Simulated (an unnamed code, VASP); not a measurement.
**CrTe: VASP beside the unnamed code**

Aim: how closely do two programs agree when they are given the same cell, functional and k mesh? The cell is taken from a series of VASP runs on this material, whose earlier steps may have relaxed, scaled or displaced it; both programs get it as it stands.

Program: the unnamed code. Level of theory: plane waves, with VASP 6.6.1 beside it; relaxation of cell and atoms at PBEsol and single point at HSE06. Results are calculated unless marked as measured.

In doubt: warnings of the run leave room for a lower electronic state, so energies may not be the lowest and differences between runs may mislead.

## Step 1: Set-up

The structure is hexagonal, space group P6_3/mmc (No. 194). The conventional cell has a = 4.028 Å, b = 4.028 Å, c = 5.924 Å, α = 90.00°, β = 90.00°, γ = 120.00°. Nearest to Te lie 6 Cr at 2.76 Å. Nearest to Cr lie 6 Te at 2.76 Å and 2 Cr at 2.96 Å. Farther neighbours and most contacts between anions are not listed.

Coordinates:

```xyz
4
Lattice="4.0285 0.0000 0.0000 -2.0142 3.4888 0.0000 0.0000 0.0000 5.9243" Properties=species:S:1:pos:R:3 pbc="T T T"
Te    2.0142    1.1629    4.4432
Te    0.0000    2.3258    1.4811
Cr    0.0000    0.0000    2.9622
Cr    0.0000    0.0000    0.0000
```

## Step 2: VASP: relaxation of cell and atoms, PBEsol

The relaxed volume is the usual yardstick between codes: its relative difference is about their pressure difference at one cell divided by the bulk modulus.

Lines of VASP's logs that name or quote its potential files are left out.

Contents of INCAR:

```
SYSTEM = CrTe
PREC = Accurate
ENCUT = 450
EDIFF = 1E-06
NELM = 100
ISMEAR = 0
SIGMA = 0.05
LREAL = .FALSE.
ALGO = Normal
GGA = PS
NBANDS = 30
ISPIN = 2
MAGMOM = 0 0 3 3
LASPH = .TRUE.
LMAXMIX = 4
LORBIT = 11
LWAVE = .FALSE.
LCHARG = .FALSE.
KPAR = 8
IBRION = 2
NSW = 50
ISIF = 3
EDIFFG = -0.006
```

Contents of POSCAR:

```
CrTe
1.0
    4.0284731270      0.0000000000      0.0000000000
   -2.0142365635      3.4887600664      0.0000000000
    0.0000000000      0.0000000000      5.9243313818
Te Cr
2 2
Direct
    0.6666666667      0.3333333333      0.7500000000
    0.3333333333      0.6666666667      0.2500000000
    0.0000000000      0.0000000000      0.5000000000
    0.0000000000      0.0000000000      0.0000000000
```

Contents of KPOINTS:

```
Automatic mesh
0
Gamma
10 10 6
0 0 0
```

The projector-augmented-wave data sets are Te and Cr_pv (PBE family, release 64).

Launch:

```bash
> mpirun -np 8 vasp_std
```

Numbers of over 12 decimals in the logs are rounded to 6 here.

What it wrote:

```text
[banner, memory and clock lines left out]
running    8 mpi-ranks, on    1 nodes
 distrk:  each k-point on    1 cores,    8 groups
 distr:  one band on    1 cores,    1 groups

 POSCAR found type information on POSCAR TeCr
 POSCAR found :  2 types and       4 ions
|                                                                             |
|           W    W    AA    RRRRR   N    N  II  N    N   GGGG   !!!           |
|           W    W   A  A   R    R  NN   N  II  NN   N  G    G  !!!           |
|           W    W  A    A  R    R  N N  N  II  N N  N  G       !!!           |
|           W WW W  AAAAAA  RRRRR   N  N N  II  N  N N  G  GGG   !            |
|           WW  WW  A    A  R   R   N   NN  II  N   NN  G    G                |
|           W    W  A    A  R    R  N    N  II  N    N   GGGG   !!!           |
|                                                                             |
|     For optimal performance we recommend to set                             |
|       NCORE = 2 up to number-of-cores-per-socket                            |
|     NCORE specifies how many cores store one orbital (NPAR=cpu/NCORE).      |
|     This setting can greatly improve the performance of VASP for DFT.       |
|     The default, NCORE=1 might be grossly inefficient on modern             |
|     multi-core architectures or massively parallel machines. Do your        |
|     Unfortunately you need to use the default for GW and RPA                |
|     calculations (for HF NCORE is supported but not extensively tested      |
|     yet).                                                                   |
|                                                                             |

|                                                                             |
|               ----> ADVICE to this user running VASP <----                  |
|                                                                             |
|     You enforced a specific xc type in the INCAR file but a different       |
|     [... a line on the potential file left out ...]
|     I HOPE YOU KNOW WHAT YOU ARE DOING!                                     |
|                                                                             |

 LDA part: xc-table for (Slater+PW92), standard interpolation
 POSCAR, INCAR and KPOINTS ok, starting setup
 FFT: planning ... GRIDC
 FFT: planning ... GRID_SOFT
 FFT: planning ... GRID
 WAVECAR not read
 entering main loop
       N       E                     dE             d eps       ncg     rms          rms(c)
DAV:   1     0.297874170955E+03    0.29787E+03   -0.17006E+04  7312   0.105E+03
DAV:   2    -0.122684668949E+02   -0.31014E+03   -0.29593E+03  6996   0.316E+02
DAV:   3    -0.279868305444E+02   -0.15718E+02   -0.15359E+02  8032   0.772E+01
DAV:   4    -0.283398272979E+02   -0.35300E+00   -0.35227E+00  7936   0.106E+01
DAV:   5    -0.283532026096E+02   -0.13375E-01   -0.13373E-01  9540   0.202E+00    0.138E+01
DAV:   6    -0.280566560675E+02    0.29655E+00   -0.11900E+01  7352   0.309E+01    0.124E+01
DAV:   7    -0.272920738796E+02    0.76458E+00   -0.30490E+00  7382   0.177E+01    0.486E+00
DAV:   8    -0.273131791670E+02   -0.21105E-01   -0.17012E-01  7814   0.178E+00    0.330E+00
DAV:   9    -0.273133753105E+02   -0.19614E-03   -0.23893E-02  8650   0.897E-01    0.119E+00
DAV:  10    -0.273155415871E+02   -0.21663E-02   -0.49938E-03  8698   0.490E-01    0.601E-01
DAV:  11    -0.273154889861E+02    0.52601E-04   -0.16405E-03  7976   0.199E-01    0.171E-01
DAV:  12    -0.273155777248E+02   -0.88739E-04   -0.25831E-04  7768   0.918E-02    0.718E-02
DAV:  13    -0.273155762410E+02    0.14839E-05   -0.19827E-05  8814   0.322E-02    0.167E-02
DAV:  14    -0.273155750062E+02    0.12348E-05   -0.28757E-06  6636   0.856E-03    0.774E-03
DAV:  15    -0.273155736665E+02    0.13397E-05   -0.72333E-07  4820   0.663E-03    0.251E-03
DAV:  16    -0.273155732890E+02    0.37755E-06   -0.72695E-08  4452   0.177E-03
   1 F= -.27315573E+02 E0= -.27313104E+02  d E =-.273156E+02  mag=     6.7426
[...]
2 F= -.27315606E+02 E0= -.27313122E+02  d E =-.322337E-04  mag=     6.7389
[...]
3 F= -.27315627E+02 E0= -.27313108E+02  d E =-.533044E-04  mag=     6.7309
[...]
4 F= -.27315628E+02 E0= -.27313104E+02  d E =-.152589E-05  mag=     6.7316
 trial-energy change:   -0.000002  1 .order   -0.000014   -0.000016   -0.000011
 step:   0.6040(harm=  0.6040)  dis= 0.00000  next Energy=   -27.315651 (dE=-0.243E-04)
 bond charge predicted
       N       E                     dE             d eps       ncg     rms          rms(c)
DAV:   1    -0.273158137210E+02   -0.18598E-03   -0.55382E-03  7224   0.518E-01    0.128E-01
DAV:   2    -0.273156702990E+02    0.14342E-03   -0.89639E-04  7486   0.276E-01    0.104E-01
DAV:   3    -0.273156152966E+02    0.55002E-04   -0.16543E-04  7424   0.129E-01    0.380E-02
DAV:   4    -0.273156127931E+02    0.25035E-05   -0.23609E-05  8190   0.227E-02    0.213E-02
DAV:   5    -0.273156130297E+02   -0.23658E-06   -0.37013E-06  7564   0.149E-02
   5 F= -.27315613E+02 E0= -.27313072E+02  d E =0.135637E-04  mag=     6.7324
 curvature:  -1.08 expect dE=-0.624E-05 dE for cont linesearch -0.592E-05
 trial: gam= 0.00000 g(F)=  0.121E-49 g(S)=  0.576E-05 ort =-0.397E-04 (trialstep = 0.283E+00)
 search vector abs. value=  0.576E-05
 reached required accuracy - stopping structural energy minimisation
```

OUTCAR, selected parts (step 2):

```text
ion  position               nearest neighbor table
   1  0.667  0.333  0.750-   3 2.76   4 2.76   3 2.76   4 2.76   3 2.76   4 2.76
   2  0.333  0.667  0.250-   3 2.76   4 2.76   3 2.76   4 2.76   3 2.76   4 2.76
   3  0.000  0.000  0.500-   1 2.76   2 2.76   2 2.76   1 2.76   1 2.76   2 2.76   4 2.96   4 2.96

  LATTYP: Found a hexagonal cell.
 ALAT       =     4.0284731270
 C/A-ratio  =     1.4706145964

 Subroutine GETGRP returns: Found 24 space group operations
 (whereof 12 operations were pure point group operations)

The static configuration has the point symmetry D_3d.
 The point group associated with its full space group is D_6h.

 Found     56 irreducible k-points:

   k-points           NKPTS =     56   k-points in BZ     NKDIM =     56   number of bands    NBANDS=     30

   dimension x,y,z NGX =    28 NGY =   28 NGZ =   42
   dimension x,y,z NGXF=    56 NGYF=   56 NGZF=   84

   ENCUT  =  450.0 eV  33.07 Ry    5.75 a.u.   6.97  6.97 10.25*2*pi/ulx,y,z

   NELECT =      36.0000    total number of electrons

 k-points in reciprocal lattice and weights: Automatic mesh
   0.00000000  0.00000000  0.00000000       0.002
   0.10000000 -0.00000000  0.00000000       0.010
   0.20000000 -0.00000000  0.00000000       0.010
   0.30000000 -0.00000000  0.00000000       0.010
   0.40000000  0.00000000  0.00000000       0.010
   0.50000000  0.00000000  0.00000000       0.005
   0.10000000  0.10000000  0.00000000       0.010
   0.20000000  0.10000000  0.00000000       0.020
   0.30000000  0.10000000  0.00000000       0.020
[...]
0.40000000  0.20000000  0.50000000       0.010
   0.30000000  0.30000000  0.50000000       0.010

 average (electrostatic) potential at core
       1 -85.9881       2 -85.9881       3 -67.0943       4 -67.0943

 E-fermi :   8.9695

 spin component 1
 k-point     1 :       0.0000    0.0000    0.0000
  band No.  band energies     occupation
    ...
     17       7.7246      1.00000
     18       7.7246      1.00000
     19       7.9524      1.00000
     20       7.9524      1.00000
     21       8.9621      0.58259
     22       9.2777      0.00000
     23      11.0087      0.00000
     24      11.0087      0.00000
     25      11.0124      0.00000
     26      12.3171      0.00000
    ...

 k-point     2 :       0.1000   -0.0000    0.0000
  band No.  band energies     occupation
    ...
     16       7.0418      1.00000
     17       7.5258      1.00000
     18       7.8162      1.00000
     19       7.8758      1.00000
     20       7.9502      1.00000
     21       9.2361      0.00000
     22       9.3089      0.00000
     23      10.1922      0.00000
     24      10.8991      0.00000
     25      11.9020      0.00000
    ...

 k-point     3 :       0.2000   -0.0000    0.0000
  band No.  band energies     occupation
    ...
     16       7.1673      1.00000
     17       7.4048      1.00000
     18       7.7929      1.00000
     19       7.8183      1.00000
     20       7.9449      1.00000
     21       9.0872      0.00043
     22       9.4946      0.00000
     23       9.8423      0.00000
     24      10.8496      0.00000
     25      12.2213      0.00000
    ...

 k-point     4 :       0.3000   -0.0000    0.0000
  band No.  band energies     occupation
    ...
     17       7.3813      1.00000
     18       7.6224      1.00000
     19       7.7309      1.00000
     20       7.9393      1.00000
     21       8.7163      1.00000
     22       8.9710      0.48307
     23      10.0721      0.00000
     24      10.9984      0.00000
     25      12.1687      0.00000
     26      13.1967      0.00000
    ...

 k-point     5 :       0.4000    0.0000    0.0000
  band No.  band energies     occupation
    ...
     18       7.4847      1.00000
     19       7.6848      1.00000
     20       7.9366      1.00000
     21       8.1675      1.00000
     22       8.7329      1.00000
     23      10.0358      0.00000
     24      11.1778      0.00000
     25      12.1372      0.00000
     26      12.8034      0.00000
     27      13.2507      0.00000
    ...

 k-point     6 :       0.5000    0.0000    0.0000
  band No.  band energies     occupation
    ...
     18       7.5449      1.00000
     19       7.6572      1.00000
     20       7.8940      1.00000
     21       7.9366      1.00000
     22       8.6869      1.00000
     23      10.0046      0.00000
     24      11.2510      0.00000
     25      12.1589      0.00000
     26      12.5483      0.00000
     27      13.1451      0.00000
    ...

  Total       -0.0139626     -0.0139626      0.0093616      0.0000000      0.0000000      0.0000000
  in kB       -0.2688492     -0.2688492      0.1802563      0.0000000      0.0000000      0.0000000
  external PRESSURE =      -0.1191473 kB  Pullay stress =       0.0000000 kB

  energy-cutoff  :      450.00
  volume of cell :       83.21
      direct lattice vectors                 reciprocal lattice vectors
     4.033023311  0.000000000  0.000000000     0.247952943  0.143155699  0.000000000
    -2.016511655  3.492700641  0.000000000    -0.000000000  0.286311397  0.000000000
     0.000000000 -0.000000000  5.907136627    -0.000000000 -0.000000000  0.169286757

 POSITION                                       TOTAL-FORCE (eV/Angst)
 -----------------------------------------------------------------------------------
      2.01651      1.16423      4.43035        -0.000000     -0.000000      0.000000
     -0.00000      2.32847      1.47678         0.000000      0.000000      0.000000
      0.00000     -0.00000      2.95357        -0.000000      0.000000      0.000000
      0.00000     -0.00000      0.00000         0.000000      0.000000      0.000000
 -----------------------------------------------------------------------------------
    total drift:                               -0.000000      0.000000     -0.000000

  FREE ENERGIE OF THE ION-ELECTRON SYSTEM (eV)
  ---------------------------------------------------
  free  energy   TOTEN  =       -27.3156130297 eV

  energy  without entropy=      -27.3105303681  energy(sigma->0) =      -27.31307170

 reached required accuracy - stopping structural energy minimisation

 total charge
# of ion       s       p       d       tot
------------------------------------------
    1        1.350   2.035   0.069   3.454
    2        1.350   2.035   0.069   3.454
    3        0.245   6.203   4.223  10.671
    4        0.245   6.203   4.223  10.671
--------------------------------------------------
tot          3.190  16.476   8.584  28.250

 magnetization (x)
# of ion       s       p       d       tot
------------------------------------------
    1        0.003  -0.126   0.023  -0.100
    2        0.003  -0.126   0.023  -0.100
    3        0.037   0.035   3.117   3.189
    4        0.037   0.035   3.117   3.189
--------------------------------------------------
tot          0.082  -0.183   6.281   6.179

[... 6 further parts left out ...]
```

CONTCAR:

```
CrTe
   1.00000000000000
     4.0330233106206332    0.0000000000000000    0.0000000000000000
    -2.0165116553103166    3.4927006410072003    0.0000000000000000
     0.0000000000000000   -0.0000000000000000    5.9071366267300984
  Te              Cr
     2     2
Direct
     0.6666666667000030    0.3333333332999970    0.7500000000000000
     0.3333333332999970    0.6666666667000030    0.2500000000000000
     0.0000000000000000    0.0000000000000000    0.5000000000000000
     0.0000000000000000    0.0000000000000000    0.0000000000000000
```

The run keeps the 24 symmetry operations of its start, so it cannot find a distortion of lower symmetry.

[end of part 1 of 2]

[Lines on the potential files, build, host, timing and source positions are cut from VASP's logs without a mark.]

[Logs are printed without paths, hosts, clocks, repeated set-up lines and the standing remarks that a program may print on its own settings, such as how far it seeks lower states.]

[Hosts, paths, dates, database ids (printed as entryN), source tags and the programs' standing remarks are cut or masked in the printed files.]
